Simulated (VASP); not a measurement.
Write the native input for VASP 6.6.1 that does the following.

```
Task                   : single point
Functional             : PBE
Potentials or basis    : VASP PAW PBE potentials, release 64 (Hf_pv, Pb_d, O)
Cutoff                 : 520 eV
k mesh                 : 8 × 8 × 8
Occupations            : gaussian, width 0.02 eV
Spin                   : no spin polarisation
Dipole correction      : no
Further INCAR settings : ALGO = Normal; EDIFF = 1e-06; NBANDS = 29
```

The structure of HfPbO3 lies in POSCAR:

```
HfPbO3
1.0
    4.1655864588      0.0000000000      0.0000000000
    0.0000000000      4.1655864588      0.0000000000
    0.0000000000      0.0000000000      4.1655864588
Hf Pb O
1 1 3
Direct
    0.5000000000      0.5000000000      0.5000000000
    0.0000000000      0.0000000000      0.0000000000
    0.0000000000      0.5000000000      0.5000000000
    0.5000000000      0.0000000000      0.5000000000
    0.5000000000      0.5000000000      0.0000000000
```

The cell comes from a database or a generator and needn't be the stable form of this composition.

One way to write it, as run:

INCAR

```
PREC     = Accurate       # precision mode
ENCUT    = 520            # plane-wave cutoff, eV
EDIFF    = 1E-6           # SCF threshold, eV
ISMEAR   = 0              # smearing method
SIGMA    = 0.02           # smearing width, eV
LREAL    = F              # projectors in reciprocal space
LASPH    = T              # aspherical terms in the spheres
NELM     = 100            # most SCF steps
ALGO     = Normal         # electronic algorithm
ISIF     = 2              # what is computed and relaxed
LWAVE    = F              # write WAVECAR
LCHARG   = F              # write CHGCAR
GGA      = PE             # functional
NBANDS   = 29             # bands
```

KPOINTS

```
regular mesh
0
Gamma
  8 8 8
```

Potentials or basis: VASP PAW PBE potentials, release 64 (Hf_pv, Pb_d, O).

Run with:

```sh
$ cat potpaw_PBE.64/Hf_pv/POTCAR potpaw_PBE.64/Pb_d/POTCAR potpaw_PBE.64/O/POTCAR > POTCAR
$ mpirun -np 1 vasp_std > vasp.out
```

Results of the run:

```json
{"Pressure": "-1.6 GPa", "Band gap on the k mesh": "2.39 eV, indirect (least direct gap 2.47 eV)"}
```

Caveat: spin-orbit coupling is left out, which as a rule narrows the gap of such compounds by several tenths of an eV.

Run time: 19 s on 1 thread of Intel(R) Xeon(R) 6975P-C (Granite Rapids) (shared host), peak memory 0.22 GiB.
